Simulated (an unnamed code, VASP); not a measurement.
# AlP: VASP beside the unnamed code, part 2 of 2

One calculation is typed for both programs; each brings its own data sets. How far apart do they land? The cell is taken from a series of runs on this material, whose earlier steps may have relaxed, scaled, displaced or heated it; both programs get it as it stands.

VASP 6.6.1 and the unnamed code.

So far: Starting point; VASP: zone-centre phonons, LDA.

## (3) the unnamed code: zone-centre phonons, LDA

Level of this step: the unnamed code beside VASP: Kohn-Sham DFT, plane waves, LDA (unnamed code).

The unnamed code runs on its default PAW (the set named soft_2) files.

The same cell, functional (in two slightly different forms) and mesh now go to the unnamed code, which takes its cutoff from its data sets.

input.yaml

```yaml
crystal:
  lattice:
    - [0.0, 2.7304955908, 2.7304955908]
    - [2.7304955908, 0.0, 2.7304955908]
    - [2.7304955908, 2.7304955908, 0.0]
  atoms:
    - { symbol: Al, position: [0.0, 0.0, 0.0] }
    - { symbol: P, position: [0.25, 0.25, 0.25] }
kpoints:
  mp_grid: { grid: [8, 8, 8] }
hamiltonian:
  xc: lda
scf:
  occupations: { method: fixed }
output:
  eigenvalues: true
phonons:
  method: dfpt
  dielectric: true
  rigid_motions: translations
  qmesh: [4, 4, 4]
  temperatures: { t_max: 1000, t_step: 50 }
  qpath:
    path:
      - [[0.0, 0.0, 0.0], [-0.5, -0.5, 0.0], [-0.375, -0.375, 0.25]]
      - [[-0.375, 0.0, 0.375], [0.0, 0.0, 0.0], [0.0, 0.0, 0.5], [-0.5, -0.25, 0.25], [-0.5, -0.5, 0.0]]
    npoints: 10
```

Command:

```console
$ dft run input.yaml --threads 4 --pin off --max-ram 16384MiB --backend cpu --events-out ev --progress --plain --runs-dir out
```

Numbers of over 12 decimals in the logs are rounded to 6 here.

Output:

```text
Warning: phonons: the dynamical matrix that this run interpolates holds no multipole term above the dipole-dipole one, and a site of this crystal is no centre of inversion, so its interpolated transverse optical and acoustic branches and sound speeds can stay off near Gamma, and the density of states and the thermodynamics with them. What a run solves at a wave vector of phonons.qpoints, Gamma apart, where the deck admits one, is free of this, and under fd what a larger phonons.supercell samples
Engine: dft, aarch64-unknown-linux-gnu
Pseudopotentials: kind: paw
Pseudopotential: Al, paw, valence charge 3, recommended cutoff 420 eV (normal), Al.paw
Pseudopotential: P, paw, valence charge 5, recommended cutoff 420 eV (normal), P.paw
Functional definition: SPW92
  exchange = slater_x
  correlation = pw_c
Crystal: 2 atoms, lattice volume = 40.715 Å³
Basis set: ecut = 420 eV, 821 PW (Γ), exchange–correlation on 54×54×54 points (8 copies of the dense FFT grid, shifted against one another)
Bands: 8, of which v1, the nominal top of the filled ones, is band 4 counted from 1 (3 counted from 0)
Symmetry: 24 space group operations
k-points: 95 of 512 (irreducible under 4 space group operations, time reversal used)
Non-local potential: Al, projectors of the file, l = 0: 2, l = 1: 2, l = 2: 1
Non-local potential: P, projectors of the file, l = 0: 2, l = 1: 2, l = 2: 2
PAW form: soft (Blöchl's): semilocal exchange-correlation on the pseudo side does not see the compensation charge
PAW frozen core: Al, regenerated for the run's functional, and the local potential with it (the file was generated under x = pbe(κ = 0.804, μ = 0.219515), c = pbe(β = 0.066725))
PAW frozen core: P, regenerated for the run's functional, and the local potential with it (the file was generated under x = pbe(κ = 0.804, μ = 0.219515), c = pbe(β = 0.066725))
PAW one-centre angular grid: Al, 110 points (default); XC on 64 Gauss nodes
PAW one-centre angular grid: P, 110 points (default); XC on 64 Gauss nodes
Initial density: superposition of atomic densities (neutral atoms: chi_scale 0, normalization atom), corrected by the library's trained network
Initial wavefunctions: pseudopotential atomic-orbital guess
Functional: x = slater, c = lda
SCF iter   1: F=—  HF=-1240.041386 eV  |F-HF|=—  |Δ(HF+E_count)|=         —  Δρ=4.31e-3  dr2=7.74e-3  ethr=1.77e-3  ⟨swp⟩=5.5  Hψ=5593  notcnv=0  defer=176
preconditioner: auto → none  [insulator: Δε(μ)=1.410 eV  Ē_g=9.861 eV  n_scr=8 (ndim 8)  ℏωp=16.5 eV  f_vac=0.000  ε∞_Penn≈3.8]
SCF iter   2: F=—  HF=-1240.039083 eV  |F-HF|=—  |Δ(HF+E_count)|=   2.30e-3  Δρ=1.94e-3  dr2=9.30e-4  ethr=9.67e-5  ⟨swp⟩=2.5  Hψ=1928  notcnv=0  defer=180
SCF iter   3: F=—  HF=-1240.038886 eV  |F-HF|=—  |Δ(HF+E_count)|=   1.98e-4  Δρ=5.06e-4  dr2=8.82e-5  ethr=1.16e-5  ⟨swp⟩=2.6  Hψ=1137  notcnv=0  defer=180
SCF iter   4: F=—  HF=-1240.038872 eV  |F-HF|=—  |Δ(HF+E_count)|=   1.33e-5  Δρ=3.20e-5  dr2=3.22e-7  ethr=1.10e-6  ⟨swp⟩=2.1  Hψ=1048  notcnv=0  defer=166
SCF iter   5: F=—  HF=-1240.038874 eV  |F-HF|=—  |Δ(HF+E_count)|=   1.39e-6  Δρ=6.45e-6  dr2=1.11e-8  ethr=4.02e-9  ⟨swp⟩=2.1  Hψ=1164  notcnv=0  defer=146
SCF iter   6: F=—  HF=-1240.038874 eV  |F-HF|=—  |Δ(HF+E_count)|=   1.14e-9  Δρ=9.05e-7  dr2=3.37e-10  ethr=1.38e-10  ⟨swp⟩=2.6  Hψ=1143  notcnv=0  defer=146
SCF iter   7: F=-1240.038874 eV  HF=-1240.038874 eV  |F-HF|=3.18e-12  |Δ(HF+E_count)|=  1.94e-10  Δρ=1.22e-7  dr2=5.67e-12  ethr=1.25e-12  ⟨swp⟩=10.6  Hψ=6071  notcnv=0
SCF 1 converged in 7 iterations: F = -1240.038874 eV  dr2 = 5.67e-12
  greatest PAW one-centre occupation: 0.777 electrons in one spin orbital (limit 2), on the P atom at site 1 (counted from 0), in its partial waves of l = 0
DFPT response loops at Γ: preconditioner auto → none (the input reference at scf.mixing.eps_inf says where Resta's filter doesn't serve); β = 0.50; Broyden in place of MSR1
── the response to a field inside a basis, on 8×8×8 k-points: an SCF that follows is theirs, and a resumed run solves both again ──
Bands: 5, of which v1, the nominal top of the filled ones, is band 4 counted from 1 (3 counted from 0)
k-points: 60 of 512 (irreducible under 6 space group operations, time reversal used)
Initial density: handed on by an earlier stage of this run
Initial wavefunctions: pseudopotential atomic-orbital guess (no wavefunctions were taken with the density)
Eigensolver: Dense (60 Hₖ)
SCF iter   1: F=—  HF=-1240.039880 eV  |F-HF|=—  |Δ(HF+E_count)|=         —  Δρ=8.75e-5  dr2=1.60e-6  ethr=1.00e-1
preconditioner: auto → none  [insulator: Δε(μ)=1.651 eV  Ē_g=7.717 eV  n_scr=8 (ndim 8)  ℏωp=16.5 eV  f_vac=0.000  ε∞_Penn≈5.5]
SCF iter   2: F=—  HF=-1240.039880 eV  |F-HF|=—  |Δ(HF+E_count)|=   5.30e-8  Δρ=4.29e-5  dr2=1.44e-7  ethr=2.00e-8
SCF iter   3: F=-1240.039880 eV  HF=-1240.039880 eV  |F-HF|=2.57e-8  |Δ(HF+E_count)|=   9.64e-8  Δρ=1.89e-5  dr2=2.49e-8  ethr=1.81e-9
SCF 1 converged in 3 iterations: F = -1240.039880 eV  dr2 = 2.49e-8
DFPT response loops at Γ: mixed as the last ones told, above
[...]
Internal energy: -1240.038874 eV  (E = F + TS)
E sigma→0 (E₀):  -1240.038874 eV
Fermi energy:    4.860480 eV
--- Per-component energies (eV) ---
  E_band       = 3.211024
  E_kinetic    = 94.039243
  E_local      = -84.153911  (includes V_loc(G=0)·N_el)
  E_nonlocal   = 46.597834
  E_hartree    = 24.793811
  E_xc         = -100.709773
  E_vxc        = -90.410966  (∫ρ·V_xc dr)
  E_paw        = -983.540069  (= ΣΔE_a)
  E_vpaw       = -12.448800  (= ΣTr[D̂ρ^β])
  E_aug_tail   = -0.000001  (compensation charges beyond the density's cutoff)
  E_ewald      = -237.239077
  E_core_change = 0.173068  (= ΣΔE_core)
  E_smearing   = -0.000000  (= −TS)
  E_closure    = 0.000000  (closes the sum)
  Σ components = -1240.038874   (vs F -1240.038874, Δ=0.00e0)
--- Band table (eV; the first three rows and the last of 95) ---
  k-point 0: bands = ["-6.6447", "4.8605", "4.8605", "4.8605", "7.9616", "9.3349", "9.3349", "9.3349"]
  k-point 1: bands = ["-6.4717", "3.6131", "4.7112", "4.7112", "8.4121", "9.6176", "9.6176", "9.8269"]
  k-point 2: bands = ["-5.9843", "1.6523", "4.4157", "4.4157", "8.0378", "9.9216", "9.9216", "11.6321"]
  k-point 94: bands = ["-4.2339", "-0.0953", "1.6539", "2.0143", "9.0773", "10.6962", "10.8678", "11.1106"]
--- Phonons (Γ-DFPT): 2 representative perturbations + reference, on 95 of 512 k-points (Σ response iterations 6) ---
  k mesh reduced under 4 symmetry operations, with k and −k counted as one. Each operation leaves every solved perturbation unchanged. A smaller set is not considered because the run solves the response to a homogeneous field
  ASR residual: 1.331e-4 → 0.000e0 eV/Å²; symmetrization residual: 2.220e-7 eV/Å²
  ASR residual per site (eV/Å²): 1.99e-5 1.33e-4
  Γ frequencies (cm⁻¹): 0.00 0.00 0.00 432.37 432.37 432.37
  ε∞ (high-frequency dielectric tensor):
        8.352085    -0.000000    -0.000000
       -0.000000     8.352085     0.000000
       -0.000000     0.000000     8.352085
  ε⁰ (static dielectric tensor: ions relaxed, cell fixed):
       10.575059    -0.000000    -0.000000
       -0.000000    10.575059     0.000000
       -0.000000     0.000000    10.575059
  ε⁰ − ε∞ (ionic part):
        2.222974     0.000000     0.000000
        0.000000     2.222974     0.000000
        0.000000     0.000000     2.222974
  softest optical mode at Γ: 432.37 cm⁻¹; the repairs (sum rule, projections) moved no ω² at Γ by more than (1.09 cm⁻¹)²
  Born effective charges Z* (e; rows j = field, columns β = displacement):
    site 0:
         2.22676   -0.00000   -0.00000
         0.00000    2.22676    0.00000
         0.00000    0.00000    2.22676
    site 1:
        -2.22676    0.00000    0.00000
        -0.00000   -2.22676   -0.00000
        -0.00000   -0.00000   -2.22676
  Z* charge neutrality: 2.961e-4 e pre-enforcement
  solved inside a basis spanned on kpoints, on 8×8×8 k-points, its susceptibility summed on 12×12×12: ε∞ is read to err by 2.3e-2, Z* by 7.6e-3 e (field_mesh: kpoints solves on kpoints); Z* is corrected for what the basis lacks
  optical modes at Γ without the LO–TO term, one row a degenerate level:
      ω (cm⁻¹)  modes    IR ((D/Å)²/amu)
        432.37      3            23.7993
  optical modes at Γ + LO–TO along q̂ = [1.0000, 0.0000, 0.0000]:
      ω (cm⁻¹)  modes    IR ((D/Å)²/amu)
        432.37      2            15.8662
        486.52      1             7.9331
  optical modes at Γ + LO–TO along q̂ = [0.0000, 1.0000, 0.0000]:
      ω (cm⁻¹)  modes    IR ((D/Å)²/amu)
        432.37      2            15.8662
        486.52      1             7.9331
  optical modes at Γ + LO–TO along q̂ = [0.0000, 0.0000, 1.0000]:
      ω (cm⁻¹)  modes    IR ((D/Å)²/amu)
        432.37      2            15.8662
        486.52      1             7.9331
--- Phonons (arbitrary-q DFPT): 8 irreducible q on the 4×4×4 mesh ---
  q = [0.0000, 0.0000, 0.0000] (star 1, of the zone-centre solve; hermiticity 4.48e-8, symmetrization 1.25e-15): 0.00 0.00 0.00 432.37 432.37 432.37
  q = [0.0000, 0.0000, 0.2500] (star 8, 2 solved perturbations on 288 of 512 k-point pairs; hermiticity 4.90e-8, symmetrization 7.33e-15): 84.93 84.93 208.37 422.40 422.40 457.26
  q = [0.0000, 0.0000, -0.5000] (star 4, 2 solved perturbations on 150 of 512 k-point pairs; hermiticity 2.37e-8, symmetrization 7.18e-15): 104.68 104.68 333.49 394.14 418.39 418.39
  q = [0.0000, 0.2500, 0.2500] (star 6, 4 solved perturbations in 528 linear systems a pass and spin channel, the states on 164 of 512 k-point pairs; hermiticity 4.23e-8, symmetrization 3.15e-15): 117.47 117.47 213.43 411.84 411.84 464.22
  q = [0.0000, 0.2500, -0.5000] (star 24, 4 solved perturbations in 1600 linear systems a pass and spin channel, the states on 512 of 512 k-point pairs; hermiticity 3.28e-8, symmetrization 4.19e-15): 133.01 178.77 294.22 390.64 407.15 425.19
  q = [0.0000, 0.2500, -0.2500] (star 12, 4 solved perturbations in 904 linear systems a pass and spin channel, the states on 288 of 512 k-point pairs; hermiticity 8.17e-8, symmetrization 4.31e-15): 123.08 176.89 262.78 394.49 411.11 433.89
  q = [0.0000, -0.5000, -0.5000] (star 3, 4 solved perturbations in 308 linear systems a pass and spin channel, the states on 95 of 512 k-point pairs; hermiticity 2.44e-8, symmetrization 2.35e-15): 141.43 141.43 347.65 403.29 403.29 406.81
  q = [0.2500, -0.5000, -0.2500] (star 6, 4 solved perturbations in 502 linear systems a pass and spin channel, the states on 164 of 512 k-point pairs; hermiticity 3.18e-8, symmetrization 4.10e-15): 173.46 194.04 317.67 352.49 406.32 420.37
  sum rule: each row above includes the acoustic sum rule's correction from the zone centre's row sums; it moved no ω² by more than (1.08 cm⁻¹)²
  mesh force constants: q→R imaginary residual 1.82e-18; ASR residual 1.331e-4 → 0.000e0 eV/Å²; symmetrization residual 3.553e-15 eV/Å²
  interpolated dispersion: 63 rows × 6 modes
  density of states and harmonic sums: on the 20×20×20 q-mesh, interpolated from the force constants of a 4×4×4 supercell (with the dipole–dipole term)
  largest difference from the sums on the solved wave vectors: F 9.02e-3 eV, S 1.30e-5 and C_V 4.00e-6 eV/K
  zero-point energy: 0.111139 eV/cell   skipped modes (ω ≤ 0): 3   left out of the sums: 6.25e-5 of the cell's modes: C_V's classical limit lies that fraction below 3 k_B per atom; for a crystal, a wire or a layer, F and S can be off by more, and a phonons.interpolated_qmesh denser along its periods is the remedy for the sampling
[key lines of the parts left out:]
SCF converged after 7 iterations
Free energy (F): -1240.038874 eV
```

Wall time 37 s (4 threads of Arm Neoverse V1, shared host); peak memory 0.69 GiB.

## (4) Differences

Known differences besides the potentials themselves: the two LDA forms differ slightly; fixed occupations in the unnamed code, narrow Gaussian smearing in VASP; VASP's run holds the zone centre alone; VASP's response is taken on the typed mesh, the unnamed code refines its own for the field response alone; the cutoff is 420 eV in the unnamed code and 500 eV in VASP; VASP's log shows a relativistic correction to its local exchange, the unnamed code's none. Total energies have different zeros and are not compared.

Both answers:

```
                                     quantity  unnamed  VASP  difference
                                        ε∞ xx    8.35   8.62     -3.07 %
                                        ε∞ yy    8.35   8.62     -3.07 %
                                        ε∞ zz    8.35   8.62     -3.07 %
Born charge of Al1 (mean of the diagonal) (e)    2.23   2.24       -0.01
 Born charge of P2 (mean of the diagonal) (e)   -2.23  -2.24       +0.01
                   optical mode 1 to 3 (cm⁻¹)   432.4  432.8     -0.10 %
```

Modes are paired by rising frequency, not by their patterns, so a pair may set unlike modes beside each other; they are those without the splitting of longitudinal modes.

## (5) Results

```json
{
 "r.m.s. difference of the optical zone-centre modes, each program's sorted by frequency (zone-centre phonons, LDA)": "0.45 cm⁻¹",
 "difference in ε∞ xx (zone-centre phonons, LDA)": "-3.1 %"
}
```

What this shows: The r.m.s. difference of the optical zone-centre modes, each program's sorted by frequency is 0.45 cm⁻¹ (zone-centre phonons, LDA). Among the rows given in per cent, the largest difference of the zone-centre phonons, LDA pair is in ε∞ xx, -3.1 %. How closely two codes agree says nothing of how well the functional describes the real material.

[Lines on the potential files, build, host, timing and source positions are cut from VASP's logs without a mark.]

[Logs are printed without paths, hosts, clocks, repeated set-up lines and the standing remarks that a program may print on its own settings, such as how far it seeks lower states.]

[Hosts, paths, dates, database ids (printed as entryN), source tags and the programs' standing remarks are cut or masked in the printed files.]

[VASP runs that did not converge can be left out without a line of their own.]
